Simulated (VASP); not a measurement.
**Bismuth: structure and properties in VASP**

Aim: relax Bismuth with r2SCAN, compute its properties on that cell and hold them against experiment. The steps: relaxing cell and atoms (r2SCAN), second relaxation, single point with fields (r2SCAN), bands along the symmetry lines (r2SCAN), density of states (r2SCAN), vibrations at Γ (r2SCAN) and band structure (r2SCAN + SOC). The start is a cell from a database of measured crystal structures.

Main program and level: VASP 6.6.1; r2SCAN; plane waves and PAW (Bi_d), in the first sound run; inputs show where later runs differ.

The experiments to compare with:

“Exceptional electronic transport and quantum oscillations in thin bismuth crystals grown inside van der Waals materials” (2022, arxiv:2211.07681) quotes from earlier work for Bi, rhombohedral (A7) (bulk bismuth, earlier work): Raman mode (Eg) 71 cm⁻¹ [rounded literature value for bulk bismuth]; Raman mode (A1g) 98 cm⁻¹ [rounded literature value for bulk bismuth].

### Step 1. The starting structure

Before any relaxation, the start is as follows. It takes space group R-3m (No. 166, trigonal). The conventional cell has a = 4.546 Å, b = 4.546 Å, c = 11.862 Å, α = 90.00°, β = 90.00°, γ = 120.00°. Nearest to Bi lie 3 Bi at 3.07 Å.

As a file:

```
Bi
1.0
     2.27300    1.31232    3.95400
    -2.27300    1.31232    3.95400
     0.00000   -2.62463    3.95400
Bi
2
Direct
  0.23389 0.23389 0.23389
  0.76611 0.76611 0.76611
```

### Step 2. Relaxing cell and atoms (r2SCAN)

The start need not lie at this functional's minimum. ISIF = 3 frees volume, shape and positions, and EDIFFG sets the threshold on forces and stress at which the search stops. r2SCAN adds the kinetic-energy density, costs more than a GGA and is run with LASPH.

Input file INCAR:

```
SYSTEM = Bi
PREC = Accurate
ENCUT = 400
EDIFF = 1E-06
NELM = 100
ISMEAR = 1
SIGMA = 0.2
LREAL = .FALSE.
ALGO = Normal
METAGGA = R2SCAN
LASPH = .TRUE.
NBANDS = 21
LORBIT = 11
LWAVE = .FALSE.
LCHARG = .FALSE.
KPAR = 2
IBRION = 2
NSW = 60
ISIF = 3
EDIFFG = -0.01
```

Input file POSCAR:

```
Bi
1.0
    2.2730000000      1.3123171619      3.9540000000
   -2.2730000000      1.3123171619      3.9540000000
    0.0000000000     -2.6246343237      3.9540000000
Bi
2
Direct
    0.2338900000      0.2338900000      0.2338900000
    0.7661100000      0.7661100000      0.7661100000
```

Input file KPOINTS:

```
Automatic mesh
0
Gamma
7 7 7
0 0 0
```

Potentials, in the order of the species: Bi_d (PBE family, release 64).

The run is started by

```bash
mpirun -np 2 vasp_std
```

Log:

```text
[banner, memory and clock lines left out]
running    2 mpi-ranks, on    1 nodes
 distrk:  each k-point on    1 cores,    2 groups
 distr:  one band on    1 cores,    1 groups

 POSCAR found type information on POSCAR Bi
 POSCAR found :  1 types and       2 ions
|                                                                             |
|               ----> ADVICE to this user running VASP <----                  |
|                                                                             |
|     You enforced a specific xc type in the INCAR file but a different       |
|     [... a line on the potential file left out ...]
|     I HOPE YOU KNOW WHAT YOU ARE DOING!                                     |
|                                                                             |

 LDA part: xc-table for (None), standard interpolation
 POSCAR, INCAR and KPOINTS ok, starting setup
 FFT: planning ... GRIDC
 FFT: planning ... GRID_SOFT
 FFT: planning ... GRID
 WAVECAR not read
 entering main loop
       N       E                     dE             d eps       ncg     rms          rms(c)
DAV:   1     0.175059068998E+03    0.17506E+03   -0.14623E+04  1864   0.149E+03
DAV:   2    -0.997073868085E+02   -0.27477E+03   -0.26872E+03  1883   0.411E+02
DAV:   3    -0.123038157096E+03   -0.23331E+02   -0.23039E+02  2196   0.143E+02
DAV:   4    -0.123877920563E+03   -0.83976E+00   -0.83943E+00  2351   0.299E+01
DAV:   5    -0.123907281428E+03   -0.29361E-01   -0.29360E-01  2539   0.487E+00    0.144E+00
DAV:   6    -0.117007101411E+03    0.69002E+01   -0.18177E+00  2098   0.213E+01    0.935E-01
DAV:   7    -0.117007556722E+03   -0.45531E-03   -0.19813E-02  2221   0.151E+00    0.629E-01
DAV:   8    -0.117014876479E+03   -0.73198E-02   -0.54758E-02  2225   0.249E+00    0.177E-01
DAV:   9    -0.117013309430E+03    0.15670E-02   -0.49233E-03  2222   0.918E-01    0.670E-02
DAV:  10    -0.117013145158E+03    0.16427E-03   -0.15701E-03  2455   0.531E-01    0.240E-02
DAV:  11    -0.117013141116E+03    0.40421E-05   -0.61479E-05  2226   0.871E-02    0.119E-02
DAV:  12    -0.117013140291E+03    0.82429E-06   -0.18495E-05  2382   0.433E-02    0.238E-03
DAV:  13    -0.117013140745E+03   -0.45395E-06   -0.11281E-06  1256   0.128E-02
   1 F= -.11701314E+03 E0= -.11701364E+03  d E =-.117013E+03
 curvature:   0.00 expect dE= 0.000E+00 dE for cont linesearch  0.000E+00
 trial: gam= 0.00000 g(F)=  0.124E-05 g(S)=  0.726E-02 ort = 0.000E+00 (trialstep = 0.100E+01)
 search vector abs. value=  0.726E-02
 bond charge predicted
       N       E                     dE             d eps       ncg     rms          rms(c)
DAV:   1    -0.117190282391E+03   -0.17714E+00   -0.50622E+00  2183   0.349E+01    0.218E+00
DAV:   2    -0.117043706113E+03    0.14658E+00   -0.26524E-01  2103   0.783E+00    0.934E-01
DAV:   3    -0.117014370249E+03    0.29336E-01   -0.13005E-01  2492   0.502E+00    0.109E-01
DAV:   4    -0.117014570156E+03   -0.19991E-03   -0.29736E-03  1988   0.524E-01    0.543E-02
DAV:   5    -0.117014812063E+03   -0.24191E-03   -0.12818E-03  2106   0.340E-01    0.382E-02
DAV:   6    -0.117014801865E+03    0.10199E-04   -0.84811E-05  2167   0.117E-01    0.463E-03
DAV:   7    -0.117014804711E+03   -0.28463E-05   -0.62999E-06  2090   0.264E-02    0.282E-03
DAV:   8    -0.117014804416E+03    0.29448E-06   -0.10077E-06  1104   0.146E-02
   2 F= -.11701480E+03 E0= -.11701524E+03  d E =-.166367E-02
[... from here on, the cycles between the ionic steps are left out ...]
   3 F= -.11701546E+03 E0= -.11701592E+03  d E =-.231960E-02
   4 F= -.11701621E+03 E0= -.11701661E+03  d E =-.749068E-03
   5 F= -.11701752E+03 E0= -.11701776E+03  d E =-.205994E-02
   6 F= -.11701766E+03 E0= -.11701783E+03  d E =-.219700E-02
   7 F= -.11701766E+03 E0= -.11701783E+03  d E =-.219899E-02
   8 F= -.11701766E+03 E0= -.11701781E+03  d E =-.219488E-02
   9 F= -.11701756E+03 E0= -.11701768E+03  d E =0.948511E-04
 trial-energy change:    0.000095  1 .order    0.000074   -0.000190    0.000338
 step:   0.5506(harm=  0.6418)  dis= 0.00004  next Energy=  -117.017684 (dE=-0.287E-04)
 bond charge predicted
       N       E                     dE             d eps       ncg     rms          rms(c)
DAV:   1    -0.117021564062E+03   -0.40033E-02   -0.11776E-01  2213   0.485E+00    0.327E-01
DAV:   2    -0.117018368323E+03    0.31957E-02   -0.67504E-03  2123   0.125E+00    0.147E-01
DAV:   3    -0.117017661395E+03    0.70693E-03   -0.29115E-03  2535   0.773E-01    0.262E-02
DAV:   4    -0.117017673764E+03   -0.12369E-04   -0.16073E-04  2003   0.127E-01    0.946E-03
DAV:   5    -0.117017678128E+03   -0.43641E-05   -0.22786E-05  2517   0.663E-02    0.578E-03
DAV:   6    -0.117017676045E+03    0.20834E-05   -0.32617E-06  1819   0.292E-02    0.660E-04
DAV:   7    -0.117017676307E+03   -0.26234E-06   -0.27339E-07   954   0.663E-03
  10 F= -.11701768E+03 E0= -.11701782E+03  d E =-.210846E-04
 curvature:  -0.48 expect dE=-0.574E-05 dE for cont linesearch -0.193E-07
 trial: gam= 0.00357 g(F)=  0.736E-05 g(S)=  0.455E-05 ort = 0.254E-05 (trialstep = 0.154E+01)
 search vector abs. value=  0.119E-04
 reached required accuracy - stopping structural energy minimisation
```

The job ended after 14 min (2 MPI ranks of AMD EPYC 7R43, shared host; peak memory 0.34 GiB).

The logs omit lines about the potential files and the build; timing stands in the text.

Parts of OUTCAR (step 2):

```text
ion  position               nearest neighbor table
   1  0.234  0.234  0.234-   2 3.07   2 3.07   2 3.07   2 3.53   2 3.53   2 3.53
   2  0.766  0.766  0.766-   1 3.07   1 3.07   1 3.07   1 3.53   1 3.53   1 3.53

  LATTYP: Found a trigonal (rhomboedric) cell.
 ALAT       =     4.7458214603
 COS(alpha) =     0.5412183115

 Subroutine GETGRP returns: Found 12 space group operations
 (whereof 12 operations were pure point group operations)

The static configuration has the point symmetry D_3d.

 Found     44 irreducible k-points:

   k-points           NKPTS =     44   k-points in BZ     NKDIM =     44   number of bands    NBANDS=     21

   dimension x,y,z NGX =    32 NGY =   32 NGZ =   32
   dimension x,y,z NGXF=    64 NGYF=   64 NGZF=   64

   ENCUT  =  400.0 eV  29.40 Ry    5.42 a.u.   7.74  7.74  7.74*2*pi/ulx,y,z

   NELECT =      30.0000    total number of electrons

 k-points in reciprocal lattice and weights: Automatic mesh
   0.00000000  0.00000000  0.00000000       0.003
   0.14285714  0.00000000  0.00000000       0.017
   0.28571429  0.00000000  0.00000000       0.017
   0.42857143  0.00000000  0.00000000       0.017
   0.14285714  0.14285714  0.00000000       0.017
   0.28571429  0.14285714  0.00000000       0.035
   0.42857143  0.14285714  0.00000000       0.035
  -0.42857143  0.14285714 -0.00000000       0.035
  -0.28571429  0.14285714 -0.00000000       0.035
[...]
0.42857143  0.42857143  0.42857143       0.006
  -0.42857143  0.42857143  0.42857143       0.017

 average (electrostatic) potential at core
       1-111.4788       2-111.4788

 E-fermi :   5.9209

 k-point     1 :       0.0000    0.0000    0.0000
  band No.  band energies     occupation
    ...
     11      -7.6205      2.00000
     12      -1.8258      2.00000
     13       4.2672      2.00000
     14       4.6353      2.00000
     15       4.6353      2.00000
     16       8.3314     -0.00000
     17       8.8939     -0.00000
     18       8.8939     -0.00000
     19      12.0547      0.00000
     20      12.2331      0.00000
    ...

 k-point     2 :       0.1429    0.0000    0.0000
  band No.  band energies     occupation
    ...
     11      -7.4233      2.00000
     12      -2.2644      2.00000
     13       4.3452      2.00000
     14       4.5968      2.00000
     15       4.6212      2.00000
     16       7.9929     -0.00000
     17       8.2879     -0.00000
     18       8.5143     -0.00000
     19      11.4209      0.00000
     20      11.9035      0.00000
    ...

 k-point     3 :       0.2857    0.0000    0.0000
  band No.  band energies     occupation
    ...
     11      -6.8475      2.00000
     12      -3.3316      2.00000
     13       4.2934      2.00000
     14       4.5340      2.00000
     15       4.9288      2.00000
     16       6.8437     -0.00000
     17       7.5329     -0.00000
     18       7.7683     -0.00000
     19      11.7630      0.00000
     20      12.6823      0.00000
    ...

  Total       -0.0093065     -0.0093065      0.0039370      0.0000000      0.0000000      0.0000000
  in kB       -0.2054764     -0.2054764      0.0869231      0.0000000      0.0000000      0.0000000
  external PRESSURE =      -0.1080099 kB  Pullay stress =       0.0000000 kB

  energy-cutoff  :      400.00
  volume of cell :       72.57
      direct lattice vectors                 reciprocal lattice vectors
     2.274660909  1.313276088  4.048672006     0.219812983  0.126909085  0.082331523
    -2.274660909  1.313276088  4.048672006    -0.219812983  0.126909085  0.082331523
     0.000000000 -2.626552176  4.048672006     0.000000000 -0.253818170  0.082331523

 POSITION                                       TOTAL-FORCE (eV/Angst)
 -----------------------------------------------------------------------------------
      0.00000      0.00000      2.82192         0.000000      0.000000      0.008733
      0.00000      0.00000      9.32409         0.000000     -0.000000     -0.008733
 -----------------------------------------------------------------------------------
    total drift:                               -0.000000      0.000000      0.000000

  FREE ENERGIE OF THE ION-ELECTRON SYSTEM (eV)
  ---------------------------------------------------
  free  energy   TOTEN  =      -117.0176763069 eV

  energy  without entropy=     -117.0181092294  energy(sigma->0) =     -117.01782061

 reached required accuracy - stopping structural energy minimisation

 total charge
# of ion       s       p       d       tot
------------------------------------------
    1        1.491   1.376   9.898  12.765
    2        1.491   1.376   9.898  12.765
--------------------------------------------------
tot          2.983   2.752  19.796  25.530

[... 3 further parts left out ...]
```

This mesh shows a gap, but another run on the same cell finds none, so it misses the points where the bands meet. The PAW data sets were made with PBE, which is usual practice but a small mismatch for other functionals. The run keeps the 12 symmetry operations of its start, so it cannot find a distortion of lower symmetry.

Relaxation path:

```
step  energy less that of the first step (eV)  largest force (eV/Å)  pressure (GPa)  volume (Å³)
   1                                   0.0000                0.0036            0.71        70.77
   2                                  -0.0017                0.1105           -0.42        72.38
   3                                  -0.0023                0.0738           -0.03        71.81
   4                                  -0.0031                0.0579           -0.02        71.92
   5                                  -0.0044                0.0087            0.01        72.28
   6                                  -0.0045                0.0110            0.03        72.42
   7                                  -0.0045                0.0140            0.05        72.43
   8                                  -0.0045                0.0197            0.07        72.46
   9                                  -0.0044                0.0125           -0.16        72.80
  10                                  -0.0045                0.0087           -0.01        72.57
```

```
conventional cell, symmetrised  before   after  change
                         a (Å)   4.546   4.549  +0.1 %
                         b (Å)   4.546   4.549  +0.1 %
                         c (Å)  11.862  12.146  +2.4 %
              volume (Å³/atom)   35.38   36.28  +2.5 %
```

The atoms that moved most (Å, as changes of fractional coordinates times the final cell):

```
atom     dx     dy      dz  length
 Bi1  0.000  0.000  -0.019   0.019
 Bi2  0.000  0.000   0.019   0.019
```

Final coordinates:

```
Bi
1.0
     2.27466    1.31328    4.04867
    -2.27466    1.31328    4.04867
     0.00000   -2.62655    4.04867
Bi
2
Direct
  0.23233 0.23233 0.23233
  0.76767 0.76767 0.76767
```

Numbers from this step:

| Quantity | Value |
| --- | --- |
| electrons | 30 |
| bands | 21 |
| irreducible k-points | 44 |
| symmetry operations | 12 |
| free energy (TOTEN) | -117.0177 eV |
| energy at zero smearing | -117.0178 eV |
| Fermi energy | 5.921 eV |
| pressure | -0.01080 GPa |
| SCF cycles over all ionic steps | 72 |

It ends with a largest force of 0.009 eV/Å and a pressure of -0.01 GPa. The volume lies +2.5 % from that of the database's start.

[end of part 1 of 4]

[Lines on the potential files, build, host, timing and source positions are cut from VASP's logs without a mark.]

[Logs are printed without paths, hosts, clocks, repeated set-up lines and the standing remarks that a program may print on its own settings, such as how far it seeks lower states.]

[Hosts, paths, dates, database ids (printed as entryN), source tags and the programs' standing remarks are cut or masked in the printed files.]

[A measured line is paired with the nearest computed mode of its activity, which favours agreement.]

[In band tables of VASP the shares of atoms and orbitals are scaled to a sum of 1 inside the atoms' spheres.]
